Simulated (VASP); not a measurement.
# Mn3Sn: magnetic orders, part 2 of 3

Aim: compare collinear orders of Mn3Sn. The start is a cell from a database of measured crystal structures.

VASP 6.6.1, plane waves and PAW; the level of theory is named at each step.

Still holding for the runs below: The magnetic state follows from one typed start and may not be the lowest. The k-mesh is coarse for a metal.

So far. Step 2 (Magnetic order, start order fm, signs ++++++): The largest moment at the end is 3.12 μB, and the moments of the cell sum to 18.98 μB.

### Step 3. Magnetic order, start order AFM 1, signs ++-+--

This step: PBE, spin-polarised, from moments of both signs; plane waves and PAW (Sn, Mn) (VASP 6.6.1).

File INCAR:

```
SYSTEM = Mn3Sn
PREC = Normal
ENCUT = 350
EDIFF = 1E-06
NELM = 150
ISMEAR = 1
SIGMA = 0.1
LREAL = .FALSE.
ALGO = Normal
GGA = PE
NBANDS = 44
ISPIN = 2
MAGMOM = 0 0 4 4 -4 4 -4 -4
LASPH = .TRUE.
LMAXMIX = 4
LORBIT = 11
LWAVE = .FALSE.
LCHARG = .TRUE.
AMIX = 0.2
BMIX = 1E-04
AMIX_MAG = 0.8
BMIX_MAG = 1E-04
```

File POSCAR:

```
Mn3Sn
1.0
    5.6700000000      0.0000000000      0.0000000000
   -2.8350000000      4.9103640395      0.0000000000
    0.0000000000      0.0000000000      4.5300000000
Sn Mn
2 6
Direct
    0.6666666667      0.3333333333      0.7500000000
    0.3333333333      0.6666666667      0.2500000000
    0.6659999999      0.8330000000      0.7500000000
    0.8330000000      0.1670000001      0.2500000000
    0.1670000001      0.3340000001      0.7500000000
    0.3340000001      0.1670000001      0.2500000000
    0.1670000001      0.8330000000      0.7500000000
    0.8330000000      0.6659999999      0.2500000000
```

File KPOINTS:

```
Automatic mesh
0
Gamma
4 4 4
0 0 0
```

Potentials, in the order of the species: Sn and Mn (PBE family, release 64).

Started as:

```
> mpirun -np 1 vasp_std
```

Log:

```text
[... set-up lines as in an earlier step ...]
 entering main loop
       N       E                     dE             d eps       ncg     rms          rms(c)
DAV:   1     0.338839734983E+03    0.33884E+03   -0.13944E+04  3696   0.883E+02
DAV:   2    -0.392118567001E+02   -0.37805E+03   -0.35141E+03  3696   0.287E+02
DAV:   3    -0.656754011145E+02   -0.26464E+02   -0.23051E+02  4736   0.991E+01
DAV:   4    -0.668912768444E+02   -0.12159E+01   -0.11760E+01  5424   0.235E+01
DAV:   5    -0.669117977780E+02   -0.20521E-01   -0.20480E-01  5628   0.313E+00    0.229E+01
DAV:   6    -0.605210394214E+02    0.63908E+01   -0.19328E+01  5728   0.484E+01    0.118E+01
DAV:   7    -0.617821873398E+02   -0.12611E+01   -0.52465E+00  5660   0.374E+01    0.177E+01
DAV:   8    -0.602123178690E+02    0.15699E+01   -0.24608E+00  5712   0.312E+01    0.710E+00
DAV:   9    -0.602428408286E+02   -0.30523E-01   -0.59145E-01  5764   0.890E+00    0.633E+00
DAV:  10    -0.601553684847E+02    0.87472E-01   -0.31754E-01  5644   0.986E+00    0.490E+00
DAV:  11    -0.601129947701E+02    0.42374E-01   -0.10073E-01  5688   0.404E+00    0.241E+00
DAV:  12    -0.601038080585E+02    0.91867E-02   -0.35879E-02  5872   0.197E+00    0.772E-01
DAV:  13    -0.601029227003E+02    0.88536E-03   -0.11367E-02  4980   0.108E+00    0.311E-01
DAV:  14    -0.601025768152E+02    0.34589E-03   -0.23862E-03  6136   0.556E-01    0.197E-01
DAV:  15    -0.601025570682E+02    0.19747E-04   -0.50455E-04  5212   0.200E-01    0.757E-02
DAV:  16    -0.601025595412E+02   -0.24730E-05   -0.65195E-05  5640   0.751E-02    0.381E-02
DAV:  17    -0.601025592766E+02    0.26462E-06   -0.11206E-05  5256   0.447E-02    0.175E-02
DAV:  18    -0.601025586623E+02    0.61426E-06   -0.40930E-06  3640   0.222E-02
   1 F= -.60102559E+02 E0= -.60103284E+02  d E =0.217501E-02  mag=     0.0000
```

Elapsed: 2.3 min, on 1 MPI rank of Intel Xeon Platinum 8259CL at 2.50GHz (Skylake/Cascade Lake), shared host; peak memory 0.22 GiB.

OUTCAR, selected parts (step 3):

```text
 Found     21 irreducible k-points:

   k-points           NKPTS =     21   k-points in BZ     NKDIM =     21   number of bands    NBANDS=     44

   NELECT =      50.0000    total number of electrons

 E-fermi :   6.1279

 spin component 1
 k-point     1 :       0.0000    0.0000    0.0000
  band No.  band energies     occupation
    ...
     20       4.6350      1.00000
     21       4.7735      1.00000
     22       5.1182      1.00000
     23       5.5604      1.00000
     24       5.6744      1.00000
     25       6.1986      0.03750
     26       6.3259     -0.00853
     27       6.6817     -0.00000
     28       6.8466     -0.00000
     29       7.1212     -0.00000
    ...

 k-point     2 :       0.2500    0.0000    0.0000
  band No.  band energies     occupation
    ...
     21       4.7607      1.00000
     22       5.3247      1.00000
     23       5.5433      1.00000
     24       5.6197      1.00000
     25       6.1145      0.61223
     26       6.1743      0.15010
     27       6.7850     -0.00000
     28       6.9021     -0.00000
     29       7.0249     -0.00000
     30       7.0666     -0.00000
    ...

 k-point     3 :      -0.2500    0.2500    0.0000
  band No.  band energies     occupation
    ...
     20       4.7313      1.00000
     21       5.2039      1.00000
     22       5.5512      1.00000
     23       5.7330      1.00000
     24       5.8182      1.00005
     25       6.1830      0.10309
     26       6.2437     -0.03471
     27       6.6749     -0.00000
     28       6.7692     -0.00000
     29       6.9894     -0.00000
    ...

 k-point     4 :       0.5000    0.0000    0.0000
  band No.  band energies     occupation
    ...
     22       5.2722      1.00000
     23       5.5369      1.00000
     24       5.5414      1.00000
     25       6.0273      1.02573
     26       6.1154      0.60491
     27       6.5396     -0.00000
     28       6.8954     -0.00000
     29       7.0145     -0.00000
     30       7.2571     -0.00000
     31       7.4863     -0.00000
    ...

  Total       -5.1612628     -4.3297744     -2.8496918      0.7200901      0.0000000      0.0000000
  in kB      -65.5649307    -55.0023068    -36.2004126      9.1475006      0.0000000      0.0000000
  external PRESSURE =     -52.2558833 kB  Pullay stress =       0.0000000 kB

 POSITION                                       TOTAL-FORCE (eV/Angst)
 -----------------------------------------------------------------------------------
      2.83500      1.63679      3.39750         0.163897     -0.136091      0.000000
     -0.00000      3.27358      1.13250        -0.199806      0.073894      0.000000
      1.41466      4.09033      3.39750         0.663942      0.224902      0.000000
      4.24966      0.82003      1.13250         0.566041     -0.223645      0.000000
      0.00000      1.64006      3.39750        -0.085173     -0.620748      0.000000
      1.42034      0.82003      1.13250        -0.494997     -0.384136      0.000000
     -1.41466      4.09033      3.39750        -0.476703      0.378383      0.000000
      2.83500      3.27030      1.13250        -0.137200      0.687442      0.000000
 -----------------------------------------------------------------------------------
    total drift:                                0.000253      0.000438      0.000000

  FREE ENERGIE OF THE ION-ELECTRON SYSTEM (eV)
  ---------------------------------------------------
  free  energy   TOTEN  =       -60.1025586623 eV

  energy  without entropy=      -60.1047336686  energy(sigma->0) =      -60.10328366

 total charge
# of ion       s       p       d       tot
------------------------------------------
    1        1.332   1.971   0.245   3.548
    2        1.332   1.971   0.245   3.548
    3        0.302   0.296   4.993   5.591
    4        0.295   0.288   5.032   5.614
    5        0.302   0.297   4.993   5.591
    6        0.302   0.297   4.993   5.591
    7        0.295   0.288   5.032   5.614
    8        0.302   0.296   4.993   5.591
--------------------------------------------------
tot          4.461   5.704  30.526  40.691

 magnetization (x)
# of ion       s       p       d       tot
------------------------------------------
    1       -0.005   0.003  -0.003  -0.005
    2        0.005  -0.003   0.003   0.005
    3        0.049   0.041   3.073   3.163
    4        0.019   0.020   2.827   2.866
    5       -0.046  -0.039  -2.980  -3.065
    6        0.046   0.039   2.980   3.065
    7       -0.019  -0.020  -2.827  -2.866
    8       -0.049  -0.041  -3.073  -3.163
--------------------------------------------------
tot          0.000   0.000   0.000   0.000

[... 7 parts as in an earlier step ...]

[... 7 further parts left out ...]
```

Numbers from this step:

* electronic cycles: 18
* free energy (TOTEN): -60.1026 eV
* energy at zero smearing: -60.1033 eV
* Fermi energy: 6.128 eV

Spin moment in the PAW sphere by atom:

| atom | spin moment in the PAW sphere (μB) |
| --- | --- |
| Sn1 | -0.01 |
| Sn2 | 0.01 |
| Mn3 | 3.16 |
| Mn4 | 2.87 |
| Mn5 | -3.06 |
| Mn6 | 3.06 |
| Mn7 | -2.87 |
| Mn8 | -3.16 |

Force by atom:

```csv
atom,x (eV/Å),y (eV/Å),z (eV/Å),size
Sn1,0.164,-0.136,0.000,0.213
Sn2,-0.200,0.074,0.000,0.213
Mn3,0.664,0.225,0.000,0.701
Mn4,0.566,-0.224,0.000,0.609
Mn5,-0.085,-0.621,0.000,0.627
Mn6,-0.495,-0.384,0.000,0.627
Mn7,-0.477,0.378,0.000,0.609
Mn8,-0.137,0.687,0.000,0.701
```

Spin density in the ab plane at fractional z = 0.250, with atoms of Sn and Mn within 0.2 Å of it.

Ten even steps from '_' (-3.5 e/Å³) to '@' (3.4 e/Å³), each cell a mean:
```
++++++++++++++++++++++++++++++++
==++++++++++++++++++++++++++====
==++++++++++++++++++++++========
====++++++++++++++++++====--::--
==++++++++++++++++++====::____--
==++++++++++++++++++==--..__..==
++++++++++++++++++====--::::====
++++++++++++++++++++==========++
++++++++++++++++++++========++++
++++++++++++++++++++++++++++++++
++++++++++++++++++++++++++++++++
++++++++++**##**++++++++++**##**
++++++++**@@%%**++++++++**@@%%**
++++++++%%@@##++++++++++%%@@##++
++++++**####++++++++++**####++++
++++++++++++++++++++++++++++++++
```
Columns run along a (5.7 Å), rows up along b (5.7 Å). Atoms in or near the plane, at fractional coordinates: Sn at (0.33, 0.67), Mn at (0.83, 0.17), Mn at (0.33, 0.17), Mn at (0.83, 0.67).

Valence density in the ab plane at fractional z = 0.250, with atoms of Sn and Mn within 0.2 Å of it. It is the smooth field of the valence electrons, not physical close to the nuclei.

Ten even steps from '0' (-0.1 e/Å³) to '9' (5.3 e/Å³), each cell a mean:
```
0000000000000000
0000000000000000
0000000000000111
0000000000001342
0000000000014883
0000000000027961
0000000000024420
0000000000011100
0000000000000000
0000000000000000
0000001100000111
1000134210001342
0001498310014983
0002696200027961
0002542000025420
0001110000011100
```
Columns run along a (5.7 Å), rows up along b (5.7 Å). Atoms in or near the plane, at fractional coordinates: Sn at (0.33, 0.67), Mn at (0.83, 0.17), Mn at (0.33, 0.17), Mn at (0.83, 0.67).

The largest moment at the end is 3.16 μB, and the moments of the cell sum to 0.00 μB.

### Step 4. Magnetic order, start order AFM 2, signs +-+-+-

INCAR, as its differences from that of step 3:

```diff
@@ -12,3 +12,3 @@
 ISPIN = 2
-MAGMOM = 0 0 4 4 -4 4 -4 -4
+MAGMOM = 0 0 4 -4 4 -4 4 -4
 LASPH = .TRUE.
@@ -17,3 +17,3 @@
 LWAVE = .FALSE.
-LCHARG = .TRUE.
+LCHARG = .FALSE.
 AMIX = 0.2
```

POSCAR is that of step 3.

KPOINTS is that of step 3.

Started as:

```
> mpirun -np 1 vasp_std
```

Log:

```text
[... set-up lines as in an earlier step ...]
 entering main loop
       N       E                     dE             d eps       ncg     rms          rms(c)
DAV:   1     0.337545657642E+03    0.33755E+03   -0.13920E+04  2112   0.883E+02
DAV:   2    -0.392557367867E+02   -0.37680E+03   -0.35097E+03  2112   0.287E+02
DAV:   3    -0.649359536504E+02   -0.25680E+02   -0.22258E+02  2712   0.977E+01
DAV:   4    -0.661593216449E+02   -0.12234E+01   -0.11812E+01  3124   0.235E+01
[...]
DAV:  14    -0.599579227334E+02   -0.47906E-05   -0.14721E-05  3248   0.249E-02    0.181E-02
DAV:  15    -0.599579266208E+02   -0.38874E-05   -0.61423E-06  2884   0.227E-02    0.115E-02
DAV:  16    -0.599579271954E+02   -0.57464E-06   -0.10040E-06  1288   0.113E-02
   1 F= -.59957927E+02 E0= -.59956603E+02  d E =-.397288E-02  mag=    -0.0000
```

Run time: 76 s. Hardware: 1 MPI rank; peak memory 0.19 GiB.

Parts of OUTCAR (step 4):

```text
  Total       -5.7165225     -5.7165225     -4.0573955      0.0000000      0.0000000     -0.0000000
  in kB      -72.6185461    -72.6185461    -51.5422031      0.0000000      0.0000000     -0.0000000
  external PRESSURE =     -65.5930984 kB  Pullay stress =       0.0000000 kB

 POSITION                                       TOTAL-FORCE (eV/Angst)
 -----------------------------------------------------------------------------------
      2.83500      1.63679      3.39750        -0.000000      0.000000      0.000000
     -0.00000      3.27358      1.13250        -0.000000      0.000000      0.000000
      1.41466      4.09033      3.39750         0.229159      0.132305     -0.000000
      4.24966      0.82003      1.13250         0.229159     -0.132305     -0.000000
      0.00000      1.64006      3.39750        -0.000000     -0.264610     -0.000000
      1.42034      0.82003      1.13250        -0.229159     -0.132305      0.000000
     -1.41466      4.09033      3.39750        -0.229159      0.132305      0.000000
      2.83500      3.27030      1.13250        -0.000000      0.264610      0.000000
 -----------------------------------------------------------------------------------
    total drift:                               -0.000000     -0.000000      0.000000

  FREE ENERGIE OF THE ION-ELECTRON SYSTEM (eV)
  ---------------------------------------------------
  free  energy   TOTEN  =       -59.9579271954 eV

  energy  without entropy=      -59.9539543162  energy(sigma->0) =      -59.95660290

 magnetization (x)
# of ion       s       p       d       tot
------------------------------------------
    1        0.009  -0.034   0.003  -0.022
    2       -0.009   0.034  -0.003   0.022
    3        0.021   0.019   2.886   2.927
    4       -0.021  -0.019  -2.886  -2.927
    5        0.021   0.019   2.886   2.927
    6       -0.021  -0.019  -2.886  -2.927
    7        0.021   0.019   2.886   2.927
    8       -0.021  -0.019  -2.886  -2.927
--------------------------------------------------
tot          0.000  -0.000   0.000   0.000

[... 2 parts as in an earlier step ...]

[... 1 further part left out ...]
[key lines of the parts left out:]
E-fermi :   6.0707
```

The largest moment at the end is 2.93 μB, and the moments of the cell sum to 0.00 μB.

### Step 5. Magnetic order, start order AFM 3, signs +++---

INCAR, as its differences from that of step 4:

```diff
@@ -12,3 +12,3 @@
 ISPIN = 2
-MAGMOM = 0 0 4 -4 4 -4 4 -4
+MAGMOM = 0 0 4 4 4 -4 -4 -4
 LASPH = .TRUE.
```

POSCAR is that of step 4.

KPOINTS is that of step 4.

Started as:

```
> mpirun -np 1 vasp_std
```

Log:

```text
[... set-up lines as in an earlier step ...]
 entering main loop
       N       E                     dE             d eps       ncg     rms          rms(c)
DAV:   1     0.339246222791E+03    0.33925E+03   -0.14153E+04  3696   0.895E+02
DAV:   2    -0.383212892548E+02   -0.37757E+03   -0.35130E+03  3696   0.287E+02
DAV:   3    -0.645457245853E+02   -0.26224E+02   -0.22667E+02  4776   0.987E+01
DAV:   4    -0.657690830894E+02   -0.12234E+01   -0.11818E+01  5524   0.235E+01
[...]
DAV:  15    -0.596109087503E+02   -0.19687E-04   -0.10815E-04  5536   0.806E-02    0.352E-02
DAV:  16    -0.596109125056E+02   -0.37553E-05   -0.17286E-05  5368   0.327E-02    0.173E-02
DAV:  17    -0.596109130218E+02   -0.51622E-06   -0.33488E-06  3292   0.164E-02
   1 F= -.59610913E+02 E0= -.59607682E+02  d E =-.969438E-02  mag=     0.0000
```

The job ended after 2.1 min (1 MPI rank; peak memory 0.22 GiB).

From OUTCAR (step 5):

```text
  Total       -3.8186535     -4.0800053     -3.3427039     -0.2263372      0.0000000      0.0000000
  in kB      -48.5093984    -51.8294209    -42.4632801     -2.8752238      0.0000000      0.0000000
  external PRESSURE =     -47.6006998 kB  Pullay stress =       0.0000000 kB

 POSITION                                       TOTAL-FORCE (eV/Angst)
 -----------------------------------------------------------------------------------
      2.83500      1.63679      3.39750         0.105619     -0.060979      0.000000
     -0.00000      3.27358      1.13250        -0.105619      0.060979     -0.000000
      1.41466      4.09033      3.39750         0.687335      0.440515     -0.000000
      4.24966      0.82003      1.13250         0.464207     -0.268010     -0.000000
      0.00000      1.64006      3.39750        -0.037829     -0.815507      0.000000
      1.42034      0.82003      1.13250        -0.687335     -0.440515      0.000000
     -1.41466      4.09033      3.39750        -0.464207      0.268010      0.000000
      2.83500      3.27030      1.13250         0.037829      0.815507     -0.000000
 -----------------------------------------------------------------------------------
    total drift:                               -0.000000     -0.000000      0.000000

  FREE ENERGIE OF THE ION-ELECTRON SYSTEM (eV)
  ---------------------------------------------------
  free  energy   TOTEN  =       -59.6109130218 eV

  energy  without entropy=      -59.6012186452  energy(sigma->0) =      -59.60768156

 magnetization (x)
# of ion       s       p       d       tot
------------------------------------------
    1        0.004  -0.002   0.006   0.009
    2       -0.004   0.002  -0.006  -0.009
    3        0.021   0.021   2.906   2.948
    4        0.017   0.020   3.061   3.098
    5        0.021   0.021   2.906   2.948
    6       -0.021  -0.021  -2.906  -2.948
    7       -0.017  -0.020  -3.061  -3.098
    8       -0.021  -0.021  -2.906  -2.948
--------------------------------------------------
tot          0.000   0.000  -0.000  -0.000

[... 2 parts as in an earlier step ...]

[... 1 further part left out ...]
[key lines of the parts left out:]
E-fermi :   6.0620
```

Spin moment in the PAW sphere by atom:

```csv
atom,spin moment in the PAW sphere (μB)
Sn1,0.01
Sn2,-0.01
Mn3,2.95
Mn4,3.10
Mn5,2.95
Mn6,-2.95
Mn7,-3.10
Mn8,-2.95
```

The largest moment at the end is 3.10 μB, and the moments of the cell sum to 0.00 μB.

### Step 6. Magnetic order, start order ferri 4, signs ++-++-

INCAR, as its differences from that of step 5:

```diff
@@ -12,3 +12,3 @@
 ISPIN = 2
-MAGMOM = 0 0 4 4 4 -4 -4 -4
+MAGMOM = 0 0 4 4 -4 4 4 -4
 LASPH = .TRUE.
```

POSCAR is that of step 5.

KPOINTS is that of step 5.

Started as:

```
> mpirun -np 1 vasp_std
```

Log:

```text
[... set-up lines as in an earlier step ...]
 entering main loop
       N       E                     dE             d eps       ncg     rms          rms(c)
DAV:   1     0.338473321961E+03    0.33847E+03   -0.14286E+04  3696   0.899E+02
DAV:   2    -0.391404400722E+02   -0.37761E+03   -0.35233E+03  3696   0.287E+02
DAV:   3    -0.659018100608E+02   -0.26761E+02   -0.23398E+02  4824   0.988E+01
DAV:   4    -0.671058787154E+02   -0.12041E+01   -0.11682E+01  5448   0.235E+01
[...]
DAV:  16    -0.603181037104E+02   -0.49973E-05   -0.16252E-05  5212   0.371E-02    0.163E-02
DAV:  17    -0.603181011588E+02    0.25516E-05   -0.36337E-06  3764   0.220E-02    0.659E-03
DAV:  18    -0.603181008602E+02    0.29860E-06   -0.78190E-07  2120   0.818E-03
   1 F= -.60318101E+02 E0= -.60317671E+02  d E =-.128850E-02  mag=     4.6680
```

It took 2.3 min on 1 MPI rank; peak memory 0.22 GiB.

From OUTCAR (step 6):

```text
  Total       -6.3525954     -3.9129794     -2.7404762      0.0000000      0.0000000      0.0000000
  in kB      -80.6987535    -49.7076461    -34.8130177      0.0000000      0.0000000      0.0000000
  external PRESSURE =     -55.0731391 kB  Pullay stress =       0.0000000 kB

 POSITION                                       TOTAL-FORCE (eV/Angst)
 -----------------------------------------------------------------------------------
      2.83500      1.63679      3.39750         0.000000     -0.269509      0.000000
     -0.00000      3.27358      1.13250         0.000000      0.269509      0.000000
      1.41466      4.09033      3.39750         0.519745      0.206959      0.000000
      4.24966      0.82003      1.13250         0.519745     -0.206959      0.000000
      0.00000      1.64006      3.39750         0.000000     -0.762443      0.000000
      1.42034      0.82003      1.13250        -0.519745     -0.206959      0.000000
     -1.41466      4.09033      3.39750        -0.519745      0.206959      0.000000
      2.83500      3.27030      1.13250         0.000000      0.762443     -0.000000
 -----------------------------------------------------------------------------------
    total drift:                               -0.000000     -0.000000      0.000000

  FREE ENERGIE OF THE ION-ELECTRON SYSTEM (eV)
  ---------------------------------------------------
  free  energy   TOTEN  =       -60.3181008602 eV

  energy  without entropy=      -60.3168123612  energy(sigma->0) =      -60.31767136

 magnetization (x)
# of ion       s       p       d       tot
------------------------------------------
    1       -0.010  -0.077   0.012  -0.076
    2       -0.010  -0.077   0.012  -0.076
    3        0.033   0.030   2.792   2.855
    4        0.033   0.030   2.792   2.855
    5       -0.061  -0.052  -3.280  -3.393
    6        0.033   0.030   2.792   2.855
    7        0.033   0.030   2.792   2.855
    8       -0.061  -0.052  -3.280  -3.393
--------------------------------------------------
tot         -0.010  -0.139   4.632   4.482

[... 2 parts as in an earlier step ...]

[... 1 further part left out ...]
[key lines of the parts left out:]
E-fermi :   6.1513
```

Spin moment in the PAW sphere by atom:

```csv
atom,spin moment in the PAW sphere (μB)
Sn1,-0.08
Sn2,-0.08
Mn3,2.85
Mn4,2.85
Mn5,-3.39
Mn6,2.85
Mn7,2.85
Mn8,-3.39
```

The largest moment at the end is 3.39 μB, and the moments of the cell sum to 4.67 μB.

### Step 7. Comparing the runs

Times are for 1 MPI rank of Intel Xeon Platinum 8259CL at 2.50GHz (Skylake/Cascade Lake), shared host. Results by setting:

```csv
no.,start order,energy at zero smearing less the lowest (eV),"moment of the cell, from the last line of the log (μB)",time,memory (GiB)
1,fm,0.3708,18.98,82 s,0.19
2,afm 1,0.2144,0,2.3 min,0.22
3,afm 2,0.3611,0,76 s,0.19
4,afm 3,0.7100,0,2.1 min,0.22
5,ferri 4,0,4.668,2.3 min,0.22
```

[end of part 2 of 3]

[Lines on the potential files, build, host, timing and source positions are cut from VASP's logs without a mark.]

[Logs are printed without paths, hosts, clocks, repeated set-up lines and the standing remarks that a program may print on its own settings, such as how far it seeks lower states.]

[Hosts, paths, dates, database ids (printed as entryN), source tags and the programs' standing remarks are cut or masked in the printed files.]

[In band tables of VASP the shares of atoms and orbitals are scaled to a sum of 1 inside the atoms' spheres.]

[Runs that stopped without an error message from VASP are left out.]
